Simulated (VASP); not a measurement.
Set up this calculation in VASP 6.6.1, as the native input.

```yaml
Task: single point
Functional: PBE
Potentials_or_basis: VASP PAW PBE potentials, release 64 (I, Fe)
Cutoff: 520 eV
k_mesh: 8 × 8 × 4
Occupations: gaussian, width 0.022 eV
Spin: collinear spin, ferromagnetic start
Starting_moments: "[0.0, 0.0, 3.0] μB"
Further_INCAR_settings: ALGO = Fast; EDIFF = 1e-07; NBANDS = 22
```

The structure of FeI2 lies in POSCAR:

```
FeI2
1.0
    4.0400000000      0.0000000000      0.0000000000
   -2.0200000000      3.4987426313      0.0000000000
    0.0000000000      0.0000000000      6.7500000000
I Fe
2 1
Direct
    0.6666666667      0.3333333333      0.7500000000
    0.3333333333      0.6666666667      0.2500000000
    0.0000000000      0.0000000000      0.0000000000
```

The input as run:

INCAR

```
ALGO = Fast
EDIFF = 1E-7
ENCUT = 520
GGA = PE
ISIF = 2
ISMEAR = 0
ISPIN = 2
LASPH = T
LCHARG = T
LELF = T
LMAXMIX = 4
LORBIT = 11
LREAL = F
LVHAR = T
LWAVE = F
MAGMOM = 0 0 3
NBANDS = 22
NELM = 100
PREC = Accurate
SIGMA = 0.022
```

KPOINTS

```
k-points
0
Gamma
  8 8 4
```

Potentials or basis: VASP PAW PBE potentials, release 64 (I, Fe).

The run is started by

```sh
$ cat potpaw_PBE.64/I/POTCAR potpaw_PBE.64/Fe/POTCAR > POTCAR
$ mpirun -np 1 vasp_std > vasp.out
```

It gave:

| Item | Value |
| --- | --- |
| Pressure | -1.2 GPa |
| Largest force | 0.587 eV/Å |
| Band gap on the k mesh | none (metal or under the smearing width) |
| Net moment | 4.00 μB per cell |
| Site moments | I +0.16; Fe +3.42 μB |
| Valence electrons inside the program's atomic spheres | I 4.29; Fe 6.57 |

Caveat: the cell's inner coordinates are idealised or old, which leaves forces on the atoms; this functional lacks dispersion, which binds the layers, so the pressure and a relaxed spacing across them are unreliable; semilocal functionals often make such compounds metallic where correlation or magnetic order opens a gap, which also shifts bond lengths.

Run time: 100 s on 1 thread of AMD EPYC 9R45 96-Core Processor (Zen 5), with other jobs on the host, peak memory 0.27 GiB.
